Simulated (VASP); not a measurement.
# Zr7SnO16 (a cell with a defect) in VASP: electric field gradients with PBE

Aim: the electric field gradients of Zr7SnO16 (a cell with a defect) with PBE.

Program: VASP 6.6.1. These are calculated values, not measurements. Logs are shortened: lines on timing, memory, paths and dates and some standing lists are left out, and cuts for length are marked.

## (1) The cell of the first run

The cell holds a defect, 24 atoms: a = 7.170 Å, b = 7.170 Å, c = 7.170 Å, α = 60.00°, β = 60.00°, γ = 60.00°.

## (2) Electric field gradients, PBE

INCAR

```
SYSTEM = Zr7SnO16
PREC     = Accurate       ! precision mode
ENCUT    = 520            ! plane-wave cutoff, eV
EDIFF    = 1E-8           ! SCF threshold, eV
ISMEAR   = -1             ! smearing method
SIGMA    = 0.01           ! smearing width, eV
LREAL    = .False.        ! projectors in reciprocal space
LASPH    = .True.         ! aspherical terms in the spheres
NELM     = 120            ! most SCF steps
ALGO     = Normal         ! electronic algorithm
ISIF     = 2              ! what is computed and relaxed
LWAVE    = .False.        ! write WAVECAR
LCHARG   = .False.        ! write CHGCAR
GGA      = PE             ! functional
LEFG     = .True.       
NBANDS   = 115            ! bands
GGA_COMPAT= .False.
```

KPOINTS

```
regular mesh
0
Gamma
  3 3 3
  0 0 0
```

POSCAR

```
Zr7SnO16
1.0
    0.0000000000      5.0700000000      5.0700000000
    5.0700000000      0.0000000000      5.0700000000
    5.0700000000      5.0700000000      0.0000000000
Sn Zr O
1 7 16
Direct
    0.0000000000      0.0000000000      0.0000000000
    0.0000000000      0.0000000000      0.5000000000
    0.0000000000      0.5000000000      0.0000000000
    0.0000000000      0.5000000000      0.5000000000
    0.5000000000      0.0000000000      0.0000000000
    0.5000000000      0.0000000000      0.5000000000
    0.5000000000      0.5000000000      0.0000000000
    0.5000000000      0.5000000000      0.5000000000
    0.1250000000      0.1250000000      0.1250000000
    0.1250000000      0.1250000000      0.6250000000
    0.1250000000      0.6250000000      0.1250000000
    0.1250000000      0.6250000000      0.6250000000
    0.6250000000      0.1250000000      0.1250000000
    0.6250000000      0.1250000000      0.6250000000
    0.6250000000      0.6250000000      0.1250000000
    0.6250000000      0.6250000000      0.6250000000
    0.3750000000      0.3750000000      0.3750000000
    0.3750000000      0.3750000000      0.8750000000
    0.3750000000      0.8750000000      0.3750000000
    0.3750000000      0.8750000000      0.8750000000
    0.8750000000      0.3750000000      0.3750000000
    0.8750000000      0.3750000000      0.8750000000
    0.8750000000      0.8750000000      0.3750000000
    0.8750000000      0.8750000000      0.8750000000
```

Potentials or basis: VASP PAW PBE potentials, release 64 (Sn_d, Zr_sv, O).

Command:

```console
> cat potpaw_PBE.64/Sn_d/POTCAR potpaw_PBE.64/Zr_sv/POTCAR potpaw_PBE.64/O/POTCAR > POTCAR
> mpirun -np 1 vasp_std > vasp.out
```

OUTCAR:

```text
SYSTEM = Zr7SnO16
   PREC = Accurate
   ENCUT = 520
   EDIFF = 1E-8
   ISMEAR = -1
   LREAL = .False.
   LASPH = .True.
   NELM = 120
   ISIF = 2
   GGA = PE

 ion  position               nearest neighbor table
   1  0.000  0.000  0.000-   9 2.20  10 2.20  11 2.20  13 2.20  20 2.20  22 2.20  23 2.20  24 2.20
                             5 3.59   2 3.59   3 3.59   2 3.59   4 3.59   6 3.59   3 3.59   4 3.59
   2  0.000  0.000  0.500-   9 2.20  10 2.20  12 2.20  14 2.20  19 2.20  21 2.20  23 2.20  24 2.20
                             6 3.59   1 3.59   4 3.59   1 3.59   3 3.59   5 3.59   3 3.59   4 3.59
   3  0.000  0.500  0.000-   9 2.20  11 2.20  12 2.20  15 2.20  18 2.20  21 2.20  22 2.20  24 2.20
                             7 3.59   1 3.59   4 3.59   2 3.59   4 3.59   8 3.59   1 3.59   2 3.59
   4  0.000  0.500  0.500-  10 2.20  11 2.20  12 2.20  16 2.20  17 2.20  21 2.20  22 2.20  23 2.20
                             8 3.59   2 3.59   3 3.59   1 3.59   3 3.59   7 3.59   1 3.59   2 3.59
   5  0.500  0.000  0.000-   9 2.20  13 2.20  14 2.20  15 2.20  18 2.20  19 2.20  20 2.20  24 2.20
                             7 3.59   1 3.59   6 3.59   2 3.59   6 3.59   8 3.59   3 3.59   7 3.59
   6  0.500  0.000  0.500-  10 2.20  13 2.20  14 2.20  16 2.20  17 2.20  19 2.20  20 2.20  23 2.20
                             8 3.59   2 3.59   5 3.59   1 3.59   5 3.59   7 3.59   4 3.59   7 3.59
   7  0.500  0.500  0.000-  11 2.20  13 2.20  15 2.20  16 2.20  17 2.20  18 2.20  20 2.20  22 2.20
                             8 3.59   3 3.59   5 3.59   4 3.59   6 3.59   8 3.59   1 3.59   5 3.59
   8  0.500  0.500  0.500-  12 2.20  14 2.20  15 2.20  16 2.20  17 2.20  18 2.20  19 2.20  21 2.20
                             7 3.59   4 3.59   6 3.59   3 3.59   5 3.59   7 3.59   2 3.59   5 3.59
   9  0.125  0.125  0.125-   1 2.20   2 2.20   3 2.20   5 2.20
  10  0.125  0.125  0.625-   1 2.20   2 2.20   4 2.20   6 2.20
  11  0.125  0.625  0.125-   1 2.20   3 2.20   4 2.20   7 2.20
  12  0.125  0.625  0.625-   2 2.20   3 2.20   4 2.20   8 2.20
  13  0.625  0.125  0.125-   1 2.20   5 2.20   6 2.20   7 2.20
  14  0.625  0.125  0.625-   2 2.20   5 2.20   6 2.20   8 2.20
[... 8 lines left out ...]
  23  0.875  0.875  0.375-   1 2.20   2 2.20   4 2.20   6 2.20
  24  0.875  0.875  0.875-   1 2.20   2 2.20   3 2.20   5 2.20

  LATTYP: Found a face centered cubic cell.
 ALAT       =    10.1400000000

  Lattice vectors:

 A1 = (   0.0000000000,   5.0700000000,   5.0700000000)
 A2 = (   5.0700000000,   0.0000000000,   5.0700000000)
 A3 = (   5.0700000000,   5.0700000000,   0.0000000000)

Analysis of symmetry for initial positions (statically):
=====================================================================
 Subroutine PRICEL returns:
 Original cell was already a primitive cell.

 Routine SETGRP: Setting up the symmetry group for a
 face centered cubic supercell.

 Subroutine GETGRP returns: Found 48 space group operations
 (whereof 48 operations were pure point group operations)
 out of a pool of 48 trial point group operations.

The static configuration has the point symmetry O_h .

Analysis of symmetry for dynamics (positions and initial velocities):
=====================================================================
 Subroutine PRICEL returns:
 Original cell was already a primitive cell.

 Routine SETGRP: Setting up the symmetry group for a
 face centered cubic supercell.

 Subroutine GETGRP returns: Found 48 space group operations
 (whereof 48 operations were pure point group operations)
 out of a pool of 48 trial point group operations.

The dynamic configuration has the point symmetry O_h .

 Subroutine INISYM returns: Found 48 space group operations
 (whereof 48 operations are pure point group operations),
 and found     1 'primitive' translations

----------------------------------------------------------------------------------------

                                     Primitive cell

  volume of cell :     260.6477

  direct lattice vectors                    reciprocal lattice vectors
     0.000000000  5.070000000  5.070000000    -0.098619329  0.098619329  0.098619329
     5.070000000  0.000000000  5.070000000     0.098619329 -0.098619329  0.098619329
     5.070000000  5.070000000  0.000000000     0.098619329  0.098619329 -0.098619329

  length of vectors
     7.170062761  7.170062761  7.170062761     0.170813689  0.170813689  0.170813689

  position of ions in fractional coordinates (direct lattice)
     0.000000000  0.000000000  0.000000000
     0.000000000  0.000000000  0.500000000
     0.000000000  0.500000000  0.000000000
[... 117 lines left out ...]
   IMIX   =      4    mixing-type and parameters
     AMIX     =   0.40;   BMIX     =  1.00
     AMIX_MAG =   1.60;   BMIX_MAG =  1.00
  volume/ion in A,a.u.               =      10.86        73.29
  Fermi-wavevector in a.u.,A,eV,Ry     =   1.483625  2.803645 29.948367  2.201143
  Thomas-Fermi vector in A             =   2.597263
   LORBIT       =      0    0 simple, 1 ext, 2 COOP (PROOUT), +10 PAW based schemes
   GGA     = PE    functional components
   LHFCALC =     F    Hartree Fock is set to
   AEXX    =    0.0000 exact exchange contribution
   IVDW    =     0    specifies the selected vdW correction
   LEPSILON=     F    determine dielectric tensor
   LRPA    =     F    only Hartree local field effects (RPA)
 non-spin polarized calculation
  energy-cutoff  :      520.00
  volume of cell :      260.65
 maximum number of plane-waves:      7036
 NGX is ok and might be reduce to    54
   NGX = 27   NGY = 27   NGZ = 27

 number of electron     193.9999940 magnetization

 Free energy of the ion-electron system (eV)
  ---------------------------------------------------
  ext. energy  EPLUGINS =         0.00000000
  ---------------------------------------------------
  free energy    TOTEN  =      -217.46268145 eV

  energy without entropy =     -217.46268145  energy(sigma->0) =     -217.46268145

 E-fermi :   7.7539     XC(G=0): -11.8546

 val. band max:        7.4308706570   @ k =   0.0000   0.0000   0.0000
 cond. band min:       9.5626285028   @ k =   0.0000   0.0000   0.0000
 fundamental gap:      2.1317578459
 Fermi energy:         7.7539147449

 k-point     1 :       0.0000    0.0000    0.0000
  band No.  band energies     occupation
      1     -40.6214      2.00000
      2     -40.5645      2.00000
      3     -40.5397      2.00000
      4     -40.5397      2.00000
      5     -40.5397      2.00000
      6     -40.5232      2.00000
[... 437 lines left out ...]
    108      11.8832      0.00000
    109      11.8977      0.00000
 [bands above 109 left out]

------------------------ aborting loop because EDIFF is reached ----------------------------------------

  FORCE on cell =-STRESS in cart. coord.  units (eV):
  Direction    XX          YY          ZZ          XY          YZ          ZX
  --------------------------------------------------------------------------------------
  -------------------------------------------------------------------------------------
  Total       12.5414143     12.5414143     12.5414143     -0.0000000      0.0000000      0.0000000
  in kB       77.0909191     77.0909191     77.0909191     -0.0000000      0.0000000      0.0000000
  external PRESSURE =      77.0909191 kB  Pullay stress =       0.0000000 kB

 VOLUME and BASIS-vectors are now :
 -----------------------------------------------------------------------------
  energy-cutoff  :      520.00
  volume of cell :      260.65
      direct lattice vectors                 reciprocal lattice vectors
     0.000000000  5.070000000  5.070000000    -0.098619329  0.098619329  0.098619329
     5.070000000  0.000000000  5.070000000     0.098619329 -0.098619329  0.098619329
     5.070000000  5.070000000  0.000000000     0.098619329  0.098619329 -0.098619329

 POSITION                                       TOTAL-FORCE (eV/Angst)
 -----------------------------------------------------------------------------------
      0.00000      0.00000      0.00000        -0.000000     -0.000000      0.000000
      2.53500      2.53500      0.00000         0.000000     -0.000000     -0.000000
      2.53500      0.00000      2.53500         0.000000     -0.000000     -0.000000
      5.07000      2.53500      2.53500         0.000000     -0.000000      0.000000
      0.00000      2.53500      2.53500        -0.000000     -0.000000     -0.000000
      2.53500      5.07000      2.53500         0.000000     -0.000000      0.000000
[... 16 lines left out ...]
      6.33750      6.33750      8.87250        -0.059603     -0.059603      0.059603
      8.87250      8.87250      8.87250         0.059603      0.059603      0.059603
 -----------------------------------------------------------------------------------
    total drift:                                0.000000      0.000000     -0.000000

  FREE ENERGIE OF THE ION-ELECTRON SYSTEM (eV)
  ---------------------------------------------------
  free  energy   TOTEN  =      -217.4626814543 eV

  energy  without entropy=     -217.4626814543  energy(sigma->0) =     -217.46268145

 Electric field gradients (V/A^2)
---------------------------------------------------------------------
 ion       V_xx      V_yy      V_zz      V_xy      V_xz      V_yz
---------------------------------------------------------------------
   1       0.000     0.000    -0.000     0.002     0.002     0.002
   2      -2.434    -2.434     4.869    -9.195    -0.000    -0.000
   3      -2.434     4.869    -2.434    -0.000    -9.195    -0.000
   4       4.868    -2.434    -2.434    -0.000    -0.000     9.194
   5       4.869    -2.434    -2.434    -0.000    -0.000    -9.195
   6      -2.434     4.868    -2.434    -0.000     9.194    -0.000
[... 16 lines left out ...]
  23      -0.000    -0.000     0.000    13.889   -13.884   -13.884
  24       0.000    -0.000    -0.000    13.889    13.889    13.889
---------------------------------------------------------------------

 Electric field gradients after diagonalization (V/A^2)
 (convention: |V_zz| > |V_xx| > |V_yy|)
----------------------------------------------------------------------
 ion       V_xx      V_yy      V_zz     asymmetry (V_yy - V_xx)/ V_zz
----------------------------------------------------------------------
   1      -0.002    -0.002     0.005       0.000
   2       6.760     4.869   -11.629       0.163
   3       6.760     4.869   -11.629       0.163
   4       6.760     4.868   -11.628       0.163
   5       6.760     4.869   -11.629       0.163
   6       6.760     4.868   -11.628       0.163
[... 16 lines left out ...]
  23     -13.889   -13.882    27.771       0.000
  24     -13.889   -13.889    27.778       0.000
----------------------------------------------------------------------

           NMR quadrupolar parameters

 Cq : quadrupolar parameter    Cq=e*Q*V_zz/h
 eta: asymmetry parameters     (V_yy - V_xx)/ V_zz
 Q  : nuclear electric quadrupole moment in mb (millibarn)
----------------------------------------------------------------------
 ion       Cq(MHz)       eta       Q (mb)
----------------------------------------------------------------------
   1       0.000       0.000       1.000
   2      -0.028       0.163       1.000
   3      -0.028       0.163       1.000
   4      -0.028       0.163       1.000
   5      -0.028       0.163       1.000
   6      -0.028       0.163       1.000
[... 16 lines left out ...]
  23       0.067       0.000       1.000
  24       0.067       0.000       1.000
----------------------------------------------------------------------
```

It took 5.5 min on 1 thread of Intel Xeon Platinum 8259CL at 2.50GHz (Skylake/Cascade Lake), shared host; peak memory 0.44 GiB.

What came out:

```yaml
Free_energy: -217.4627 eV
Pressure: 7.7 GPa
Largest_force: 0.103 eV/Å
Band_gap_on_the_k_mesh: 2.13 eV
Largest_electric_field_gradient_by_atom: Sn +0.0; Zr -11.6, +0.0 (each value once); O +27.8, +5.2 (each value once) V/Å²
```

Forces on the atoms (eV/Å):
```
Sn   0.000  0.000  0.000
Zr   0.000  0.000  0.000
Zr   0.000  0.000  0.000
Zr   0.000  0.000  0.000
Zr   0.000  0.000  0.000
Zr   0.000  0.000  0.000
Zr   0.000  0.000  0.000
Zr   0.000  0.000  0.000
O   -0.060 -0.060 -0.060
O    0.060  0.060 -0.060
O    0.060 -0.060  0.060
O    0.051 -0.051 -0.051
O   -0.060  0.060  0.060
O   -0.051  0.051 -0.051
O   -0.051 -0.051  0.051
O    0.051  0.051  0.051
O   -0.051 -0.051 -0.051
O    0.051  0.051 -0.051
O    0.051 -0.051  0.051
O    0.060 -0.060 -0.060
O   -0.051  0.051  0.051
O   -0.060  0.060 -0.060
O   -0.060 -0.060  0.060
O    0.060  0.060  0.060
```

Levels at points of the mesh, in eV from the valence-band top:
| k point | band 94 | band 95 | band 96 | band 97 | band 98 | band 99 | band 100 | band 101 |
| --- | --- | --- | --- | --- | --- | --- | --- | --- |
| (0.00, 0.00, 0.00) | -0.58 | -0.01 | 0.00 | 0.00 | 2.13 | 3.48 | 3.48 | 3.87 |

Electric field gradients, principal values (V/Å²):
```tsv
atom	least	middle	greatest (by size)
1 Sn	-0.002	-0.002	0.005
2 Zr	4.869	6.760	-11.629
3 Zr	4.869	6.760	-11.629
4 Zr	4.868	6.760	-11.628
5 Zr	4.869	6.760	-11.629
6 Zr	4.868	6.760	-11.628
7 Zr	4.868	6.760	-11.628
8 Zr	0.000	0.000	0.000
9 O	-13.889	-13.889	27.778
10 O	-13.882	-13.889	27.771
11 O	-13.882	-13.889	27.771
12 O	-2.602	-2.609	5.211
13 O	-13.882	-13.889	27.771
14 O	-2.602	-2.609	5.211
15 O	-2.602	-2.609	5.211
16 O	-2.609	-2.609	5.218
17 O	-2.609	-2.609	5.218
18 O	-2.602	-2.609	5.211
19 O	-2.602	-2.609	5.211
20 O	-13.882	-13.889	27.771
21 O	-2.602	-2.609	5.211
22 O	-13.882	-13.889	27.771
23 O	-13.882	-13.889	27.771
24 O	-13.889	-13.889	27.778
```

Caveat: without QUAD_EFG the Cq values of the log hold for a quadrupole moment of 1 mb, not for the nuclei; spin-orbit coupling is left out, which moves the levels of the heavy elements.
